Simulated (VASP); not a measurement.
# MnSb: structure and properties in VASP

Aim: relax MnSb, then compute properties on the relaxed cell. The steps: magnetic order: ferromagnetic, magnetic order: antiferromagnetic within the cell, magnetic order: antiferromagnetic, q = (0, 0, 1/2), magnetic order: antiferromagnetic, q = (1/2, 1/2, 1/2), magnetic order: antiferromagnetic, q = (1/2, 1/2, 0), the orders side by side, relaxing cell and atoms (SCAN), second relaxation, single point with fields (SCAN), bands along the symmetry lines (SCAN), density of states (SCAN) and electric field gradients (SCAN). The start is a cell from a database of measured crystal structures.

Method: SCAN, spin-polarised from a ferromagnetic start; plane waves and PAW (Mn_pv, Sb), in the first sound run; inputs show where later runs differ, in VASP 6.6.1.

### 1. Starting point

It takes space group P6_3/mmc (No. 194, hexagonal). The conventional cell has a = 4.120 Å, b = 4.120 Å, c = 5.784 Å, α = 90.00°, β = 90.00°, γ = 120.00°. Mn has 6 Sb at 2.78 Å and 2 Mn at 2.89 Å nearest. Nearest to Sb lie 6 Mn at 2.78 Å. Farther neighbours are not listed.

### 2. Magnetic order: ferromagnetic

The properties of a magnet depend on its order, so a few collinear patterns are compared first on the cell as listed, beginning with all moments parallel. SCAN adds the kinetic-energy density; it is numerically more delicate than r2SCAN.

INCAR

```
SYSTEM = MnSb
PREC = Accurate
ENCUT = 400
EDIFF = 1E-06
NELM = 100
ISMEAR = 0
SIGMA = 0.05
LREAL = .FALSE.
ALGO = Normal
METAGGA = SCAN
LASPH = .TRUE.
NBANDS = 31
ISPIN = 2
MAGMOM = 4 4 0 0
LMAXMIX = 4
LORBIT = 11
LWAVE = .FALSE.
LCHARG = .FALSE.
KPAR = 8
ISIF = 2
```

POSCAR

```
MnSb
1.0
    4.1200000000      0.0000000000      0.0000000000
   -2.0600000000      3.5680246636      0.0000000000
    0.0000000000      0.0000000000      5.7840000000
Mn Sb
2 2
Direct
    0.0000000000      0.0000000000      0.0000000000
    0.0000000000      0.0000000000      0.5000000000
    0.3333333333      0.6666666667      0.2500000000
    0.6666666667      0.3333333333      0.7500000000
```

KPOINTS

```
Automatic mesh
0
Gamma
6 6 4
0 0 0
```

The projector-augmented-wave data sets are Mn_pv and Sb (PBE family, release 64).

Run with:

```sh
$ mpirun -np 8 vasp_std
```

What it wrote:

```text
[banner, memory and clock lines left out]
running    8 mpi-ranks, on    1 nodes
 distrk:  each k-point on    1 cores,    8 groups
 distr:  one band on    1 cores,    1 groups

 POSCAR found type information on POSCAR MnSb
 POSCAR found :  2 types and       4 ions
|                                                                             |
|           W    W    AA    RRRRR   N    N  II  N    N   GGGG   !!!           |
|           W    W   A  A   R    R  NN   N  II  NN   N  G    G  !!!           |
|           W    W  A    A  R    R  N N  N  II  N N  N  G       !!!           |
|           W WW W  AAAAAA  RRRRR   N  N N  II  N  N N  G  GGG   !            |
|           WW  WW  A    A  R   R   N   NN  II  N   NN  G    G                |
|           W    W  A    A  R    R  N    N  II  N    N   GGGG   !!!           |
|                                                                             |
|     For optimal performance we recommend to set                             |
|       NCORE = 2 up to number-of-cores-per-socket                            |
|     NCORE specifies how many cores store one orbital (NPAR=cpu/NCORE).      |
|     This setting can greatly improve the performance of VASP for DFT.       |
|     The default, NCORE=1 might be grossly inefficient on modern             |
|     multi-core architectures or massively parallel machines. Do your        |
|     Unfortunately you need to use the default for GW and RPA                |
|     calculations (for HF NCORE is supported but not extensively tested      |
|     yet).                                                                   |
|                                                                             |

|                                                                             |
|               ----> ADVICE to this user running VASP <----                  |
|                                                                             |
|     You enforced a specific xc type in the INCAR file but a different       |
|     [... a line on the potential file left out ...]
|     I HOPE YOU KNOW WHAT YOU ARE DOING!                                     |
|                                                                             |

 LDA part: xc-table for (None), standard interpolation
 POSCAR, INCAR and KPOINTS ok, starting setup
 FFT: planning ... GRIDC
 FFT: planning ... GRID_SOFT
 FFT: planning ... GRID
 WAVECAR not read
 entering main loop
       N       E                     dE             d eps       ncg     rms          rms(c)
DAV:   1     0.204303470793E+03    0.20430E+03   -0.17058E+04  2948   0.100E+03
DAV:   2    -0.103349823381E+03   -0.30765E+03   -0.29416E+03  2779   0.313E+02
DAV:   3    -0.118539587192E+03   -0.15190E+02   -0.14942E+02  3089   0.803E+01
DAV:   4    -0.118801722956E+03   -0.26214E+00   -0.26192E+00  2814   0.105E+01
DAV:   5    -0.118808290904E+03   -0.65679E-02   -0.65679E-02  3075   0.180E+00    0.148E+01
DAV:   6    -0.113587541412E+03    0.52207E+01   -0.23785E+01  2807   0.508E+01    0.185E+01
DAV:   7    -0.112071914233E+03    0.15156E+01   -0.56716E+00  2751   0.257E+01    0.576E+00
DAV:   8    -0.112258244323E+03   -0.18633E+00   -0.74912E-01  2667   0.529E+00    0.367E+00
DAV:   9    -0.112219607912E+03    0.38636E-01   -0.47194E-01  2618   0.535E+00    0.203E+00
DAV:  10    -0.112262030763E+03   -0.42423E-01   -0.93463E-02  2716   0.238E+00    0.977E-01
DAV:  11    -0.112275512431E+03   -0.13482E-01   -0.21158E-02  2829   0.104E+00    0.283E-01
DAV:  12    -0.112275855090E+03   -0.34266E-03   -0.50417E-03  2604   0.422E-01    0.165E-01
DAV:  13    -0.112276015247E+03   -0.16016E-03   -0.85264E-04  2653   0.171E-01    0.993E-02
DAV:  14    -0.112276159571E+03   -0.14432E-03   -0.74466E-04  2611   0.167E-01    0.515E-02
DAV:  15    -0.112276017701E+03    0.14187E-03   -0.21630E-04  2625   0.888E-02    0.763E-03
DAV:  16    -0.112276021607E+03   -0.39064E-05   -0.18500E-05  2898   0.256E-02    0.465E-03
DAV:  17    -0.112276025888E+03   -0.42803E-05   -0.39642E-06  2600   0.109E-02    0.194E-03
DAV:  18    -0.112276025004E+03    0.88385E-06   -0.94634E-07  1862   0.550E-03
   1 F= -.11227603E+03 E0= -.11227534E+03  d E =-.137058E-02  mag=     7.3198
```

Elapsed: 44 s, on 8 MPI ranks of AMD EPYC 9R45, shared host; peak memory 1.9 GiB.

The logs omit lines about the potential files and the build; timing stands in the text.

From OUTCAR (step 2):

```text
ion  position               nearest neighbor table
   1  0.000  0.000  0.000-   3 2.78   4 2.78   4 2.78   3 2.78   4 2.78   3 2.78   2 2.89   2 2.89

  LATTYP: Found a hexagonal cell.
 ALAT       =     4.1200000000
 C/A-ratio  =     1.4038834951

 Subroutine GETGRP returns: Found 24 space group operations
 (whereof 12 operations were pure point group operations)

The static configuration has the point symmetry D_3d.
 The point group associated with its full space group is D_6h.

 Found     21 irreducible k-points:

   k-points           NKPTS =     21   k-points in BZ     NKDIM =     21   number of bands    NBANDS=     31

   dimension x,y,z NGX =    28 NGY =   28 NGZ =   40
   dimension x,y,z NGXF=    56 NGYF=   56 NGZF=   80

   ENCUT  =  400.0 eV  29.40 Ry    5.42 a.u.   6.72  6.72  9.43*2*pi/ulx,y,z

   NELECT =      36.0000    total number of electrons

 k-points in reciprocal lattice and weights: Automatic mesh
   0.00000000  0.00000000  0.00000000       0.007
   0.16666667  0.00000000  0.00000000       0.042
   0.33333333 -0.00000000  0.00000000       0.042
   0.50000000 -0.00000000  0.00000000       0.021
   0.16666667  0.16666667  0.00000000       0.042
   0.33333333  0.16666667  0.00000000       0.083
   0.33333333  0.33333333  0.00000000       0.014
   0.00000000  0.00000000  0.25000000       0.014
   0.16666667  0.00000000  0.25000000       0.083
[...]
0.33333333  0.16666667  0.50000000       0.083
   0.33333333  0.33333333  0.50000000       0.014

 average (electrostatic) potential at core
       1 -72.6633       2 -72.6633       3 -89.7437       4 -89.7437

 E-fermi :   7.9175

 spin component 1
 k-point     1 :       0.0000    0.0000    0.0000
  band No.  band energies     occupation
    ...
     15       4.3307      1.00000
     16       4.3308      1.00000
     17       5.0362      1.00000
     18       5.0363      1.00000
     19       6.3969      1.00000
     20       8.2286      0.00000
     21       8.2287      0.00000
     22       9.8670      0.00000
     23       9.8670      0.00000
     24      10.4179      0.00000
    ...

 k-point     2 :       0.1667    0.0000    0.0000
  band No.  band energies     occupation
    ...
     17       4.9822      1.00000
     18       5.0348      1.00000
     19       6.3004      1.00000
     20       6.3230      1.00000
     21       7.2994      1.00000
     22       8.6292      0.00000
     23      10.1832      0.00000
     24      10.3634      0.00000
     25      12.1465      0.00000
     26      13.0335      0.00000
    ...

 k-point     3 :       0.3333   -0.0000    0.0000
  band No.  band energies     occupation
    ...
     18       4.9075      1.00000
     19       5.0324      1.00000
     20       5.9624      1.00000
     21       6.0223      1.00000
     22       7.1167      1.00000
     23       8.8057      0.00000
     24      10.6796      0.00000
     25      11.5025      0.00000
     26      12.6981      0.00000
     27      12.7195      0.00000
    ...

 k-point     4 :       0.5000   -0.0000    0.0000
  band No.  band energies     occupation
    ...
     18       4.8618      1.00000
     19       5.0316      1.00000
     20       5.0664      1.00000
     21       5.3006      1.00000
     22       6.3289      1.00000
     23       7.9969      0.01234
     24      10.7486      0.00000
     25      11.2712      0.00000
     26      12.2814      0.00000
     27      12.5964      0.00000
    ...

 k-point     5 :       0.1667    0.1667    0.0000
  band No.  band energies     occupation
    ...
     17       4.9289      1.00000
     18       5.0062      1.00000
     19       5.0289      1.00000
     20       5.8987      1.00000
     21       6.1666      1.00000
     22       8.8303      0.00000
     23       8.9807      0.00000
     24       9.3919      0.00000
     25      11.4682      0.00000
     26      12.9549      0.00000
    ...

 k-point     6 :       0.3333    0.1667    0.0000
  band No.  band energies     occupation
    ...
     18       4.8970      1.00000
     19       5.0285      1.00000
     20       5.0748      1.00000
     21       5.7488      1.00000
     22       7.2768      1.00000
     23       7.9901      0.01995
     24       8.9507      0.00000
     25      10.4899      0.00000
     26      12.5584      0.00000
     27      14.5464      0.00000
    ...

  Total       -0.2209724     -0.2209724     -1.1513333      0.0000000     -0.0000000      0.0000000
  in kB       -4.1638524     -4.1638524    -21.6949333      0.0000000     -0.0000000      0.0000000
  external PRESSURE =     -10.0075460 kB  Pullay stress =       0.0000000 kB

  energy-cutoff  :      400.00
  volume of cell :       85.03
      direct lattice vectors                 reciprocal lattice vectors
     4.120000000  0.000000000  0.000000000     0.242718447  0.140133560  0.000000000
    -2.060000000  3.568024664  0.000000000     0.000000000  0.280267121  0.000000000
     0.000000000  0.000000000  5.784000000     0.000000000  0.000000000  0.172890733

 POSITION                                       TOTAL-FORCE (eV/Angst)
 -----------------------------------------------------------------------------------
      0.00000      0.00000      0.00000         0.000000      0.000000      0.000000
      0.00000      0.00000      2.89200        -0.000000      0.000000      0.000000
     -0.00000      2.37868      1.44600        -0.000000     -0.000000     -0.000000
      2.06000      1.18934      4.33800         0.000000      0.000000     -0.000000
 -----------------------------------------------------------------------------------
    total drift:                               -0.000000      0.000000     -0.000000

  FREE ENERGIE OF THE ION-ELECTRON SYSTEM (eV)
  ---------------------------------------------------
  free  energy   TOTEN  =      -112.2760250039 eV

  energy  without entropy=     -112.2746544258  energy(sigma->0) =     -112.27533971

 total charge
# of ion       s       p       d       tot
------------------------------------------
    1        0.300   6.231   4.973  11.504
    2        0.300   6.231   4.973  11.504
    3        1.129   1.307   0.039   2.475
    4        1.129   1.307   0.039   2.475
--------------------------------------------------
tot          2.857  15.076  10.024  27.958

 magnetization (x)
# of ion       s       p       d       tot
------------------------------------------
    1        0.043   0.036   3.686   3.765
    2        0.043   0.036   3.686   3.765
    3        0.017  -0.182   0.004  -0.161
    4        0.017  -0.182   0.004  -0.161
--------------------------------------------------
tot          0.119  -0.292   7.381   7.208

[... 6 further parts left out ...]
```

The k-mesh is coarse for a metal. The PAW data sets were made with PBE, which is usual practice but a small mismatch for other functionals.

Numbers from this step:

- SCF cycles: 18
- electrons: 36
- bands: 31
- irreducible k-points: 21
- symmetry operations: 24
- free energy (TOTEN): -112.2760 eV
- energy at zero smearing: -112.2753 eV
- Fermi energy: 7.918 eV
- pressure: -1.001 GPa
- moment of the cell, from the last line of the log: 7.320 μB
- metallic: yes

Spin moment in the PAW sphere by atom:

| atom | spin moment in the PAW sphere (μB) |
| --- | --- |
| Mn1 | 3.77 |
| Mn2 | 3.77 |
| Sb3 | -0.16 |
| Sb4 | -0.16 |

The run ends ferromagnetic with a largest moment of 3.77 μB, and the mesh shows no gap.

### 3. Magnetic order: antiferromagnetic within the cell

This step: SCAN, spin-polarised from an antiferromagnetic start; plane waves and PAW (Mn_pv, Sb) (VASP 6.6.1).

Next, a pattern with opposite moments.

Changes to INCAR since step 2:

```diff
@@ -11,5 +11,5 @@
 LASPH = .TRUE.
-NBANDS = 31
+NBANDS = 26
 ISPIN = 2
-MAGMOM = 4 4 0 0
+MAGMOM = 4 -4 0 0
 LMAXMIX = 4
```

POSCAR is that of step 2.

KPOINTS is that of step 2.

Run with:

```sh
$ mpirun -np 8 vasp_std
```

What it wrote:

```text
[banner, memory and clock lines left out]
running    8 mpi-ranks, on    1 nodes
 distrk:  each k-point on    1 cores,    8 groups
 distr:  one band on    1 cores,    1 groups

 POSCAR found type information on POSCAR MnSb
 POSCAR found :  2 types and       4 ions
 [... a notice as in an earlier step ...]

 [... a notice as in an earlier step ...]

 LDA part: xc-table for (None), standard interpolation
 POSCAR, INCAR and KPOINTS ok, starting setup
 FFT: planning ... GRIDC
 FFT: planning ... GRID_SOFT
 FFT: planning ... GRID
 WAVECAR not read
 entering main loop
       N       E                     dE             d eps       ncg     rms          rms(c)
DAV:   1     0.193653223717E+03    0.19365E+03   -0.17463E+04  2528   0.119E+03
DAV:   2    -0.102688954338E+03   -0.29634E+03   -0.28887E+03  2234   0.357E+02
DAV:   3    -0.118380896883E+03   -0.15692E+02   -0.15248E+02  2568   0.901E+01
DAV:   4    -0.118725687390E+03   -0.34479E+00   -0.34287E+00  2474   0.134E+01
DAV:   5    -0.118733113197E+03   -0.74258E-02   -0.74245E-02  2586   0.226E+00    0.150E+01
DAV:   6    -0.113508701200E+03    0.52244E+01   -0.33331E+01  2366   0.653E+01    0.188E+01
DAV:   7    -0.111732009427E+03    0.17767E+01   -0.12941E+01  2308   0.339E+01    0.541E+00
DAV:   8    -0.111955881072E+03   -0.22387E+00   -0.10971E+00  2350   0.644E+00    0.346E+00
DAV:   9    -0.111939968519E+03    0.15913E-01   -0.44299E-01  2336   0.611E+00    0.191E+00
DAV:  10    -0.111971492320E+03   -0.31524E-01   -0.81996E-02  2254   0.236E+00    0.992E-01
DAV:  11    -0.111986394457E+03   -0.14902E-01   -0.39081E-02  2366   0.141E+00    0.293E-01
DAV:  12    -0.111987005651E+03   -0.61119E-03   -0.48235E-03  2272   0.496E-01    0.181E-01
DAV:  13    -0.111987422076E+03   -0.41642E-03   -0.11791E-03  2268   0.259E-01    0.813E-02
DAV:  14    -0.111987447308E+03   -0.25232E-04   -0.48300E-04  2270   0.157E-01    0.347E-02
DAV:  15    -0.111987457789E+03   -0.10480E-04   -0.16250E-04  2242   0.920E-02    0.132E-02
DAV:  16    -0.111987447266E+03    0.10522E-04   -0.20822E-05  2328   0.293E-02    0.696E-03
DAV:  17    -0.111987438209E+03    0.90567E-05   -0.95552E-06  2262   0.187E-02    0.209E-03
DAV:  18    -0.111987439235E+03   -0.10256E-05   -0.14665E-06  1672   0.846E-03    0.185E-03
DAV:  19    -0.111987440165E+03   -0.92991E-06   -0.16961E-07  1156   0.328E-03
   1 F= -.11198744E+03 E0= -.11198448E+03  d E =-.592681E-02  mag=     0.0000
```

Run time: 42 s. Hardware: 8 MPI ranks; peak memory 1.9 GiB.

OUTCAR, selected parts (step 3):

```text
 Found     21 irreducible k-points:

   k-points           NKPTS =     21   k-points in BZ     NKDIM =     21   number of bands    NBANDS=     26

   NELECT =      36.0000    total number of electrons

 E-fermi :   7.7122

 spin component 1
 k-point     1 :       0.0000    0.0000    0.0000
  band No.  band energies     occupation
    ...
     12       4.3435      1.00000
     13       4.3435      1.00000
     14       4.4806      1.00000
     15       6.9270      1.00000
     16       6.9272      1.00000
     17       8.2586      0.00000
     18       8.2586      0.00000
     19       9.1350      0.00000
     20       9.1352      0.00000
     21       9.6392      0.00000
    ...

 k-point     2 :       0.1667    0.0000    0.0000
  band No.  band energies     occupation
    ...
     13       4.2938      1.00000
     14       4.4146      1.00000
     15       5.8778      1.00000
     16       6.6469      1.00000
     17       6.9355      1.00000
     18       7.8378      0.00019
     19       9.0222      0.00000
     20       9.4092      0.00000
     21       9.6198      0.00000
     22       9.8361      0.00000
    ...

 k-point     3 :       0.3333   -0.0000    0.0000
  band No.  band energies     occupation
    ...
     14       4.3883      1.00000
     15       4.8853      1.00000
     16       5.7632      1.00000
     17       5.8980      1.00000
     18       7.6146      0.99712
     19       7.7507      0.13791
     20       9.1190      0.00000
     21       9.4702      0.00000
     22       9.6195      0.00000
     23      10.6210      0.00000
    ...

 k-point     4 :       0.5000   -0.0000    0.0000
  band No.  band energies     occupation
    ...
     15       4.6920      1.00000
     16       4.9537      1.00000
     17       5.3959      1.00000
     18       6.7297      1.00000
     19       7.5692      0.99997
     20       9.0464      0.00000
     21       9.2473      0.00000
     22       9.5016      0.00000
     23      10.4574      0.00000
     24      12.0026      0.00000
    ...

  Total       -0.6875253     -0.6875253     -0.6879319      0.0000000      0.0000000      0.0000000
  in kB      -12.9552537    -12.9552537    -12.9629151      0.0000000      0.0000000      0.0000000
  external PRESSURE =     -12.9578075 kB  Pullay stress =       0.0000000 kB

 POSITION                                       TOTAL-FORCE (eV/Angst)
 -----------------------------------------------------------------------------------
      0.00000      0.00000      0.00000         0.000000      0.000000     -0.000000
      0.00000      0.00000      2.89200        -0.000000      0.000000     -0.000000
     -0.00000      2.37868      1.44600         0.000000     -0.000000      0.000000
      2.06000      1.18934      4.33800        -0.000000      0.000000     -0.000000
 -----------------------------------------------------------------------------------
    total drift:                               -0.000000      0.000000     -0.000000

  FREE ENERGIE OF THE ION-ELECTRON SYSTEM (eV)
  ---------------------------------------------------
  free  energy   TOTEN  =      -111.9874401649 eV

  energy  without entropy=     -111.9815133593  energy(sigma->0) =     -111.98447676

 total charge
# of ion       s       p       d       tot
------------------------------------------
    1        0.306   6.231   4.980  11.516
    2        0.306   6.231   4.980  11.516
    3        1.132   1.293   0.041   2.465
    4        1.132   1.293   0.041   2.465
--------------------------------------------------
tot          2.875  15.047  10.042  27.964

 magnetization (x)
# of ion       s       p       d       tot
------------------------------------------
    1        0.052   0.053   3.655   3.761
    2       -0.052  -0.053  -3.655  -3.761
    3        0.000   0.000   0.000   0.000
    4        0.000   0.000   0.000   0.000
--------------------------------------------------
tot         -0.000   0.000  -0.000  -0.000

[... 8 parts as in an earlier step ...]

[... 4 further parts left out ...]
```

Numbers from this step:

* SCF cycles: 19
* bands: 26
* free energy (TOTEN): -111.9874 eV
* energy at zero smearing: -111.9845 eV
* Fermi energy: 7.712 eV
* pressure: -1.296 GPa

Spin moment in the PAW sphere by atom:

| atom | spin moment in the PAW sphere (μB) |
| --- | --- |
| Mn1 | 3.76 |
| Mn2 | -3.76 |
| Sb3 | 0.00 |
| Sb4 | 0.00 |

The energy lies +72.7 meV an atom from the first pattern. The run ends antiferromagnetic with a largest moment of 3.76 μB, and the mesh shows no gap.

(Part 1 of 6 ends here.)

[Lines on the potential files, build, host, timing and source positions are cut from VASP's logs without a mark.]

[Logs are printed without paths, hosts, clocks, repeated set-up lines and the standing remarks that a program may print on its own settings, such as how far it seeks lower states.]

[Hosts, paths, dates, database ids (printed as entryN), source tags and the programs' standing remarks are cut or masked in the printed files.]

[A measured line is paired with the nearest computed mode of its activity, which favours agreement.]

[In band tables of VASP the shares of atoms and orbitals are scaled to a sum of 1 inside the atoms' spheres.]
